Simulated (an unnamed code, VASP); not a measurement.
## Al2O3 (amorphous Al2O3) in two plane-wave programs

Wanted: the spread between two codes on one cell, functional and k mesh. Of the first pair: The structure shown is the start of the unnamed-code relaxation below; VASP solves that cell, so the two are compared at the walk's first step.

Calculated with the unnamed code; plane waves, with VASP 6.6.1 beside it; PBE.

## (1) The structure

The cell holds 175 atoms: 70 Al and 105 O. Its edges and angles: a = 12.179 Å, b = 12.179 Å, c = 12.179 Å, α = 90.0°, β = 90.0°, γ = 90.0°. As first built, before any earlier steps moved the atoms or strained the cell (in the runner's words): 175 atoms (70 Al, 105 O) placed at random at 3 g/cm^3, melted at 5000 K for 10 ps at fixed volume with the Morse and Coulomb pair potential with partial charges (Pedone, Malavasi, Menziani, Cormack and Segre, J. Phys. Chem. B 110, 11780 (2006)). Quenched from 5000 K to 300 K at 50 K/ps and fixed volume, held 10 ps at zero pressure.

## (2) the unnamed code: relaxation, PBE

The unnamed code runs on its default PAW (the set named soft_2) files.

The two programs are compared at the cell with which this relaxation starts, whose forces are those of its first step.

File input.yaml:

```yaml
crystal:
  lattice:
    - [12.179, 0.0, 0.0]
    - [0.0, 12.179, 0.0]
    - [0.0, 0.0, 12.179]
  atoms:
    - { symbol: Al, position: [0.15321, 0.63566, 0.50173] }
    - { symbol: Al, position: [0.26133, 0.97702, 0.84747] }
    - { symbol: Al, position: [0.2915, 0.37944, 0.92806] }
    - { symbol: Al, position: [0.34871, 0.94832, 0.63761] }
    - { symbol: Al, position: [0.98605, 0.33584, 0.96129] }
    - { symbol: Al, position: [0.83272, 0.15589, 0.30705] }
    - { symbol: Al, position: [0.63763, 0.58963, 0.7308] }
    - { symbol: Al, position: [0.05599, 0.17138, 0.36774] }
    - { symbol: Al, position: [0.91856, 0.91728, 0.3818] }
    - { symbol: Al, position: [0.75806, 0.25722, 0.93078] }
    - { symbol: Al, position: [0.92185, 0.24019, 0.74195] }
    - { symbol: Al, position: [0.11882, 0.88574, 0.53901] }
    - { symbol: Al, position: [0.11382, 0.27628, 0.57884] }
    - { symbol: Al, position: [0.06746, 0.72525, 0.90895] }
    - { symbol: Al, position: [0.25674, 0.22421, 0.26835] }
    - { symbol: Al, position: [0.90682, 0.11827, 0.543] }
    - { symbol: Al, position: [0.48607, 0.38276, 0.78916] }
    - { symbol: Al, position: [0.03654, 0.63134, 0.13069] }
    - { symbol: Al, position: [0.95059, 0.17991, 0.10796] }
    - { symbol: Al, position: [0.83272, 0.68822, 0.00795] }
    - { symbol: Al, position: [0.33657, 0.17314, 0.68004] }
    - { symbol: Al, position: [0.78103, 0.40069, 0.30836] }
    - { symbol: Al, position: [0.25523, 0.02279, 0.40515] }
    - { symbol: Al, position: [0.4283, 0.69331, 0.21616] }
    - { symbol: Al, position: [0.58382, 0.5017, 0.18322] }
    - { symbol: Al, position: [0.66833, 0.47631, 0.96131] }
    - { symbol: Al, position: [0.01412, 0.02879, 0.73003] }
    - { symbol: Al, position: [0.97274, 0.67924, 0.70272] }
    - { symbol: Al, position: [0.51755, 0.5626, 0.418] }
    - { symbol: Al, position: [0.77132, 0.77233, 0.67066] }
[... 139 atom lines left out ...]
    - { symbol: O, position: [0.01638, 0.65547, 0.57258] }
    - { symbol: O, position: [0.58189, 0.53173, 0.84909] }
    - { symbol: O, position: [0.46592, 0.43183, 0.43926] }
    - { symbol: O, position: [0.803, 0.39073, 0.84496] }
    - { symbol: O, position: [0.39552, 0.02537, 0.36642] }
    - { symbol: O, position: [0.6998, 0.38548, 0.42947] }
kpoints:
  mp_grid: { grid: [1, 1, 1] }
hamiltonian:
  xc: pbe
scf:
  occupations: { method: fixed }
output:
  forces: true
relax:
  f_tol: 0.05
  max_steps: 120
```

On the command line:

```bash
dft run input.yaml --threads 4 --pin off --max-ram 8192MiB --backend cpu --events-out ev --progress --plain --runs-dir out
```

Numbers of over 12 decimals in the logs are rounded to 6 here.

Output:

```text
Engine: dft, aarch64-unknown-linux-gnu
Pseudopotentials: kind: paw
Pseudopotential: Al, paw, valence charge 3, recommended cutoff 420 eV (normal), Al.paw
Pseudopotential: O, paw, valence charge 6, recommended cutoff 420 eV (normal), O.paw
Functional definition: PBE
  parameter kappa = 0.804
  parameter beta = 0.066725
  exchange = pbe_x(kappa = kappa, mu = beta*pi^2/3)
  correlation = pbe_c(beta = beta)
Crystal: 175 atoms, lattice volume = 1806.487 Å³
Basis set: ecut = 420 eV, 35513 PW (Γ), exchange–correlation on 180×180×180 points (8 copies of the dense FFT grid, shifted against one another)
Bands: 595, of which v1, the nominal top of the filled ones, is band 420 counted from 1 (419 counted from 0)
Symmetry: 1 space group operations
Space group: P1 (ITA 1), of the structure as read, at distance tolerance 1.2e-4 Å
k-points: 1
Non-local potential: Al, projectors of the file, l = 0: 2, l = 1: 2, l = 2: 1
Non-local potential: O, projectors of the file, l = 0: 2, l = 1: 2, l = 2: 1
PAW form: soft (Blöchl's): semilocal exchange-correlation on the pseudo side does not see the compensation charge
PAW one-centre angular grid: Al, 110 points (default); XC on 64 Gauss nodes
PAW one-centre angular grid: O, 110 points (default); XC on 64 Gauss nodes
Initial density: superposition of atomic densities (neutral atoms: chi_scale 0, normalization atom), corrected by the library's trained network
Initial wavefunctions: pseudopotential atomic-orbital guess
Functional: x = pbe(κ = 0.804, μ = 0.219515), c = pbe(β = 0.066725)
SCF iter   1: F=—  HF=-97427.414608 eV  |F-HF|=—  |Δ(HF+E_count)|=         —  Δρ=2.65e-3  dr2=1.92e-1  ethr=1.77e-3  ⟨swp⟩=5.0  Hψ=1908  notcnv=0  defer=172
preconditioner: auto → Resta (q_TF=auto, 2.401 Å⁻¹)  ε∞=3.4  [insulator: Δε(μ)=3.777 eV  Ē_g=16.229 eV  n_scr=436 (ndim 8)  ℏωp=25.3 eV  f_vac=0.029  ε∞_Penn≈3.4]
SCF iter   2: F=—  HF=-97427.383341 eV  |F-HF|=—  |Δ(HF+E_count)|=   3.13e-2  Δρ=1.40e-3  dr2=4.60e-2  ethr=2.29e-5  ⟨swp⟩=3.0  Hψ=882  notcnv=0  defer=173
SCF iter   3: F=—  HF=-97427.387657 eV  |F-HF|=—  |Δ(HF+E_count)|=   4.32e-3  Δρ=6.09e-4  dr2=1.08e-2  ethr=5.48e-6  ⟨swp⟩=3.0  Hψ=721  notcnv=0  defer=130
automatic band count: iteration 3 solves 552 bands in place of 595: the levels show a gap, and the empty bands left out lie too high to hold charge; the band table lists the bands solved (type scf.n_extra_bands for more)
SCF iter   4: F=—  HF=-97427.386687 eV  |F-HF|=—  |Δ(HF+E_count)|=   9.70e-4  Δρ=1.91e-4  dr2=6.40e-4  ethr=1.28e-6  ⟨swp⟩=2.0  Hψ=761  notcnv=0  defer=130
SCF iter   5: F=—  HF=-97427.386761 eV  |F-HF|=—  |Δ(HF+E_count)|=   7.42e-5  Δρ=1.15e-4  dr2=1.84e-4  ethr=7.62e-8  ⟨swp⟩=2.0  Hψ=773  notcnv=0  defer=130
SCF iter   6: F=-97427.386755 eV  HF=-97427.386752 eV  |F-HF|=2.61e-6  |Δ(HF+E_count)|=   8.85e-6  Δρ=2.79e-5  dr2=1.35e-5  ethr=7.44e-9  ⟨swp⟩=2.0  Hψ=1773  notcnv=0
SCF 1 converged in 6 iterations: F = -97427.386755 eV  dr2 = 1.35e-5
  greatest PAW one-centre occupation: 0.868 electrons in one spin orbital (limit 2), on the O atom at site 165 (counted from 0), in its partial waves of l = 0
relax step   1: F+E_penalty+E_count = -97427.38675508 eV  Δ(F+E_penalty+E_count) = +0.000e0 eV  max|allowed force component| = 4.344e0 eV/Å  Δτ_max = 0.0000 Å  (6 SCF iters, dr2 threshold 6.25e-5 eV, accepted)
Initial density: handed on by an earlier stage of this run
Initial wavefunctions: those handed on with the density
iter 1 solved again at ethr=1.65e-4 eV; its pass at ethr=3.10e-3 eV (dr2=1.39e0 eV) is discarded
SCF iter   1: F=—  HF=-97434.694926 eV  |F-HF|=—  |Δ(HF+E_count)|=         —  Δρ=8.82e-3  dr2=1.39e0  ethr=1.65e-4  ⟨swp⟩=1.0  Hψ=2088  notcnv=0  defer=128
automatic band count: iteration 1 solves 552 bands in place of 595: the levels show a gap, and the empty bands left out lie too high to hold charge; the band table lists the bands solved (type scf.n_extra_bands for more)
preconditioner: auto → Resta (q_TF=auto, 2.401 Å⁻¹)  ε∞=3.7  [insulator: Δε(μ)=3.804 eV  Ē_g=15.471 eV  n_scr=436 (ndim 8)  ℏωp=25.3 eV  f_vac=0.029  ε∞_Penn≈3.7]
SCF iter   2: F=—  HF=-97434.350862 eV  |F-HF|=—  |Δ(HF+E_count)|=   3.44e-1  Δρ=4.44e-3  dr2=3.64e-1  ethr=1.65e-4  ⟨swp⟩=3.0  Hψ=760  notcnv=0  defer=130
SCF iter   3: F=—  HF=-97434.264210 eV  |F-HF|=—  |Δ(HF+E_count)|=   8.67e-2  Δρ=1.99e-3  dr2=5.42e-2  ethr=4.34e-5  ⟨swp⟩=2.0  Hψ=760  notcnv=0  defer=130
SCF iter   4: F=—  HF=-97434.256407 eV  |F-HF|=—  |Δ(HF+E_count)|=   7.80e-3  Δρ=4.37e-4  dr2=3.20e-3  ethr=6.45e-6  ⟨swp⟩=2.0  Hψ=889  notcnv=0  defer=130
SCF iter   5: F=—  HF=-97434.256755 eV  |F-HF|=—  |Δ(HF+E_count)|=   3.49e-4  Δρ=1.71e-4  dr2=4.39e-4  ethr=3.81e-7  ⟨swp⟩=2.0  Hψ=764  notcnv=0  defer=130
SCF iter   6: F=-97434.256740 eV  HF=-97434.256731 eV  |F-HF|=9.04e-6  |Δ(HF+E_count)|=   2.40e-5  Δρ=5.62e-5  dr2=5.28e-5  ethr=1.19e-8  ⟨swp⟩=2.0  Hψ=1734  notcnv=0
[...]
- { symbol: Al, position: [0.649496, 0.798345, 0.150222] }
    - { symbol: Al, position: [0.540917, 0.815425, 0.584522] }
    - { symbol: O, position: [0.022841, 0.306550, 0.849051] }
    - { symbol: O, position: [0.509053, 0.748887, 0.128647] }
    - { symbol: O, position: [0.236705, 0.031881, 0.977901] }
    - { symbol: O, position: [0.968238, 0.176391, 0.255944] }
    - { symbol: O, position: [0.874262, 0.249871, 0.014769] }
    - { symbol: O, position: [0.778141, 0.853153, 0.387528] }
    - { symbol: O, position: [0.407292, 0.485075, 0.692216] }
    - { symbol: O, position: [0.371194, 0.273316, 0.351505] }
    - { symbol: O, position: [0.041827, 0.202976, 0.478897] }
    - { symbol: O, position: [0.627069, 0.076981, 0.730175] }
    - { symbol: O, position: [0.151342, 0.308057, 0.284436] }
    - { symbol: O, position: [0.799581, 0.698214, 0.554259] }
    - { symbol: O, position: [0.961587, 0.886119, 0.227192] }
    - { symbol: O, position: [0.644081, 0.588473, 0.453115] }
    - { symbol: O, position: [0.989393, 0.175788, 0.666012] }
    - { symbol: O, position: [0.334560, 0.710489, 0.737283] }
    - { symbol: O, position: [0.257915, 0.929074, 0.734013] }
    - { symbol: O, position: [0.196201, 0.918313, 0.243074] }
    - { symbol: O, position: [0.242243, 0.564138, 0.601476] }
    - { symbol: O, position: [0.259582, 0.248060, 0.928989] }
    - { symbol: O, position: [0.586466, 0.00833567, 0.498645] }
    - { symbol: O, position: [0.668833, 0.333987, 0.033998] }
    - { symbol: O, position: [0.366464, 0.653757, 0.994895] }
    - { symbol: O, position: [0.945260, 0.679389, 0.909040] }
[...]
- { symbol: O, position: [0.715251, 0.711356, 0.786481] }
    - { symbol: O, position: [0.663103, 0.268938, 0.623630] }
    - { symbol: O, position: [0.017309, 0.625338, 0.609239] }
    - { symbol: O, position: [0.582987, 0.525739, 0.848734] }
    - { symbol: O, position: [0.460062, 0.435639, 0.442881] }
    - { symbol: O, position: [0.788303, 0.404329, 0.871815] }
    - { symbol: O, position: [0.400833, 0.018112, 0.340903] }
    - { symbol: O, position: [0.707790, 0.383827, 0.432604] }
```

Elapsed: 11 min, on 4 threads of Arm Neoverse V2, shared host; peak memory 2.6 GiB.

## (3) VASP: single point, PBE, start cell, pair 1

The same cell, functional and mesh now go to VASP, with its own data sets.

Lines of VASP's logs that name or quote its potential files are left out.

File INCAR:

```
SYSTEM = Al2O3
PREC = Accurate
ENCUT = 520
EDIFF = 1E-06
NELM = 120
ISMEAR = 0
SIGMA = 0.01
LREAL = Auto
ALGO = Normal
GGA = PE
NBANDS = 542
LORBIT = 11
LWAVE = .FALSE.
LCHARG = .FALSE.
ISIF = 2
LASPH = .TRUE.
GGA_COMPAT = .FALSE.
EFERMI = MIDGAP
```

File POSCAR:

```
Al2O3
1.0
   12.1790000000      0.0000000000      0.0000000000
    0.0000000000     12.1790000000      0.0000000000
    0.0000000000      0.0000000000     12.1790000000
Al O
70 105
Direct
    0.1532063388      0.6356597422      0.5017324904
    0.2613268741      0.9770178176      0.8474669513
    0.2915017653      0.3794400197      0.9280564907
    0.3487067904      0.9483208802      0.6376139256
    0.9860497578      0.3358403810      0.9612940307
    0.8327202562      0.1558912883      0.3070531242
    0.6376303473      0.5896296905      0.7307989162
    0.0559898185      0.1713769603      0.3677395517
    0.9185565317      0.9172838492      0.3817965350
    0.7580589539      0.2572214468      0.9307824945
    0.9218490845      0.2401921340      0.7419492569
    0.1188192791      0.8857377453      0.5390097709
    0.1138188685      0.2762788406      0.5788406273
    0.0674603826      0.7252483784      0.9089498317
    0.2567370063      0.2242138107      0.2683471549
    0.9068232203      0.1182691518      0.5430002463
    0.4860661795      0.3827572050      0.7891616717
    0.0365383036      0.6313408326      0.1306921751
    0.9505870761      0.1799080384      0.1079563183
    0.8327202562      0.6882174234      0.0079481074
    0.3365711471      0.1731422941      0.6800394121
    0.7810329255      0.4006897118      0.3083586501
    0.2552262090      0.0227933328      0.4051482059
    0.4283028163      0.6933081534      0.2161589621
    0.5838164053      0.5016996469      0.1832170129
    0.6683307332      0.4763116840      0.9613104524
    0.0141226702      0.0287872568      0.7300270958
    0.9727399622      0.6792429592      0.7027177929
    0.5175465966      0.5625995566      0.4179981936
    0.7713194844      0.7723294195      0.6706626160
[... 139 atom lines left out ...]
    0.0163806552      0.6554725347      0.5725839560
    0.5818868544      0.5317267428      0.8490927006
    0.4659167419      0.4318334839      0.4392560966
    0.8029969620      0.3907299450      0.8449626406
    0.3955168733      0.0253715412      0.3664176041
    0.6998029395      0.3854832088      0.4294687577
```

File KPOINTS:

```
Automatic mesh
0
Gamma
1 1 1
0 0 0
```

The projector-augmented-wave data sets are Al and O (PBE family, release 64).

On the command line:

```bash
export OMP_NUM_THREADS=3
mpirun -np 1 vasp_gam
```

Output:

```text
[banner, memory and clock lines left out]
running    1 mpi-ranks, on    1 nodes
[...]
Offloading initialized ...    1 GPUs detected
[...]
LDA part: xc-table for (Slater+PW92), standard interpolation
 POSCAR, INCAR and KPOINTS ok, starting setup
[...]
entering main loop
       N       E                     dE             d eps       ncg     rms          rms(c)
DAV:   1     0.726232360607E+04    0.72623E+04   -0.49862E+05  1092   0.154E+03
DAV:   2    -0.835221217120E+03   -0.80975E+04   -0.78329E+04  1330   0.371E+02
DAV:   3    -0.144956978598E+04   -0.61435E+03   -0.61009E+03  1280   0.107E+02
DAV:   4    -0.146042740459E+04   -0.10858E+02   -0.10816E+02  1288   0.156E+01
[...]
DAV:  17    -0.126806209645E+04    0.18467E-05   -0.70362E-05  1272   0.159E-02    0.920E-03
DAV:  18    -0.126806209695E+04   -0.49935E-06   -0.13453E-05  1248   0.613E-03    0.830E-03
DAV:  19    -0.126806209612E+04    0.82535E-06   -0.38372E-06  1168   0.446E-03
   1 F= -.12680621E+04 E0= -.12680621E+04  d E =0.000000E+00
```

Parts of OUTCAR (step 3):

```text
  FREE ENERGIE OF THE ION-ELECTRON SYSTEM (eV)
  ---------------------------------------------------
  free  energy   TOTEN  =     -1268.0620961202 eV

  energy  without entropy=    -1268.0620961202  energy(sigma->0) =    -1268.06209612
```

The run ends at a pressure of 15.22 GPa, with forces up to 5.5 eV/Å.

## (4) Side by side

Known differences besides the potentials themselves: fixed occupations in the unnamed code, narrow Gaussian smearing in VASP; the cutoff is 420 eV in the unnamed code and 520 eV in VASP (PREC = Accurate, projectors in real space). Total energies have different zeros and are not compared.

Forces on 8 of the 175 atoms, those with the largest forces and the largest differences (eV/Å; atoms numbered as in POSCAR):

```csv
atom,"unnamed code x, y, z","VASP x, y, z"
Al16,"-1.378, -0.134, -3.238","-1.362, -0.111, -3.260"
Al42,"3.717, 1.170, -0.991","3.759, 1.171, -0.992"
Al53,"0.710, 1.080, -1.976","0.769, 1.061, -2.012"
Al57,"-1.169, -0.209, 2.999","-1.172, -0.208, 3.008"
Al60,"1.990, 2.555, 0.576","2.020, 2.569, 0.576"
O97,"2.847, 0.391, -2.667","2.878, 0.406, -2.698"
O100,"-2.895, -1.869, 4.194","-2.942, -1.894, 4.271"
O102,"-4.344, -1.395, -0.092","-4.430, -1.416, -0.104"
```

The forces differ by 19 meV/Å r.m.s., which is 1.7 % of the r.m.s. force of 1.075 eV/Å (both taken over all components).

## (5) the unnamed code: relaxation, PBE

This run makes the geometry at which the two programs are then compared.

The structure compared here is the end of the unnamed-code relaxation.

This is the run of step 2 again, met here at its other cell.

## (6) VASP: single point, PBE, relaxed atoms in a fixed cell, pair 2

The same cell, functional and mesh now go to VASP, with its own data sets.

INCAR is that of step 3.

File POSCAR:

```
Al2O3
1.0
   12.1790000000      0.0000000000      0.0000000000
    0.0000000000     12.1790000000      0.0000000000
    0.0000000000      0.0000000000     12.1790000000
Al O
70 105
Direct
    0.1440900000      0.6408800000      0.5275600000
    0.3366800000      0.0088600000      0.8656600000
    0.2856000000      0.3919800000      0.9221500000
    0.3757300000      0.9713000000      0.6484600000
    0.9860500000      0.3381000000      0.9861200000
    0.8392700000      0.1298700000      0.3189800000
    0.6303500000      0.6071200000      0.7365300000
    0.0745700000      0.1973600000      0.3430100000
    0.9146900000      0.8863900000      0.3675300000
    0.7482600000      0.2572400000      0.9352900000
    0.9212400000      0.2618600000      0.7560800000
    0.0951300000      0.8789400000      0.5294600000
    0.1027000000      0.2559900000      0.5935400000
    0.0751000000      0.7668000000      0.9436400000
    0.2781700000      0.2117000000      0.2570600000
    0.9241600000      0.1004600000      0.5321500000
    0.4851000000      0.4054600000      0.7856700000
    0.0284900000      0.5881600000      0.1162700000
    0.9484500000      0.1679900000      0.1134300000
    0.8369600000      0.7074300000      0.0085000000
    0.3392600000      0.1972600000      0.6537000000
    0.8043100000      0.3790200000      0.3164600000
    0.2505100000      0.9960700000      0.3531400000
    0.4196800000      0.6830200000      0.2220400000
    0.5972300000      0.5029500000      0.1985600000
    0.6778600000      0.4701500000      0.9644700000
    0.0258700000      0.0446100000      0.7350800000
    0.9943400000      0.6749200000      0.7526200000
    0.5046100000      0.5747400000      0.4255000000
    0.7824300000      0.7782400000      0.6724700000
[... 139 atom lines left out ...]
    0.0173100000      0.6253400000      0.6092400000
    0.5829900000      0.5257400000      0.8487300000
    0.4600600000      0.4356400000      0.4428800000
    0.7883000000      0.4043300000      0.8718200000
    0.4008300000      0.0181100000      0.3409000000
    0.7077900000      0.3838300000      0.4326000000
```

KPOINTS is that of step 3.

Output:

```text
[... set-up lines as in an earlier step ...]
 entering main loop
       N       E                     dE             d eps       ncg     rms          rms(c)
DAV:   1     0.729571084611E+04    0.72957E+04   -0.49662E+05  1092   0.154E+03
DAV:   2    -0.817094194096E+03   -0.81128E+04   -0.78314E+04  1330   0.370E+02
DAV:   3    -0.145379310660E+04   -0.63670E+03   -0.63217E+03  1272   0.108E+02
DAV:   4    -0.146526410225E+04   -0.11471E+02   -0.11426E+02  1272   0.160E+01
[...]
DAV:  17    -0.128289310594E+04    0.27849E-05   -0.55222E-05  1280   0.162E-02    0.203E-02
DAV:  18    -0.128289310366E+04    0.22734E-05   -0.60067E-05  1248   0.134E-02    0.776E-03
DAV:  19    -0.128289310319E+04    0.47333E-06   -0.51168E-06  1176   0.493E-03
   1 F= -.12828931E+04 E0= -.12828931E+04  d E =0.000000E+00
```

OUTCAR, selected parts (step 6):

```text
  FREE ENERGIE OF THE ION-ELECTRON SYSTEM (eV)
  ---------------------------------------------------
  free  energy   TOTEN  =     -1282.8931031913 eV

  energy  without entropy=    -1282.8931031913  energy(sigma->0) =    -1282.89310319
```

The run ends at a pressure of 8.20 GPa, with forces up to 0.066 eV/Å.

## (7) Comparison

Both answers:

```csv
quantity,unnamed code,VASP,difference
gap on the k mesh (eV),3.692,3.680,+0.013
```

The largest component of a force difference here is 38 meV/Å. A gap on the mesh is an upper bound, since the band edges may lie between its points.

## (8) What came out

| Quantity | Value |
| --- | --- |
| r.m.s. force difference (single point, PBE, start cell, pair 1) | 1.7 % of the r.m.s. force |
| difference in gap on the k mesh (single point, PBE, relaxed atoms in a fixed cell, pair 2) | 0.013 eV |
| r.m.s. force difference (single point, PBE, relaxed atoms in a fixed cell, pair 2) | 9.7 meV/Å |

What this shows: The r.m.s. force difference is 9.7 meV/Å (single point, PBE, relaxed atoms in a fixed cell, pair 2), within the 12 meV/Å picked in this series as the mark of a large difference. Such differences can come from data sets, numerical settings and the points named under the comparisons, not from the functional's error against experiment.

[Lines on the potential files, build, host, timing and source positions are cut from VASP's logs without a mark.]

[Logs are printed without paths, hosts, clocks, repeated set-up lines and the standing remarks that a program may print on its own settings, such as how far it seeks lower states.]

[Hosts, paths, dates, database ids (printed as entryN), source tags and the programs' standing remarks are cut or masked in the printed files.]

[VASP runs that did not converge can be left out without a line of their own.]
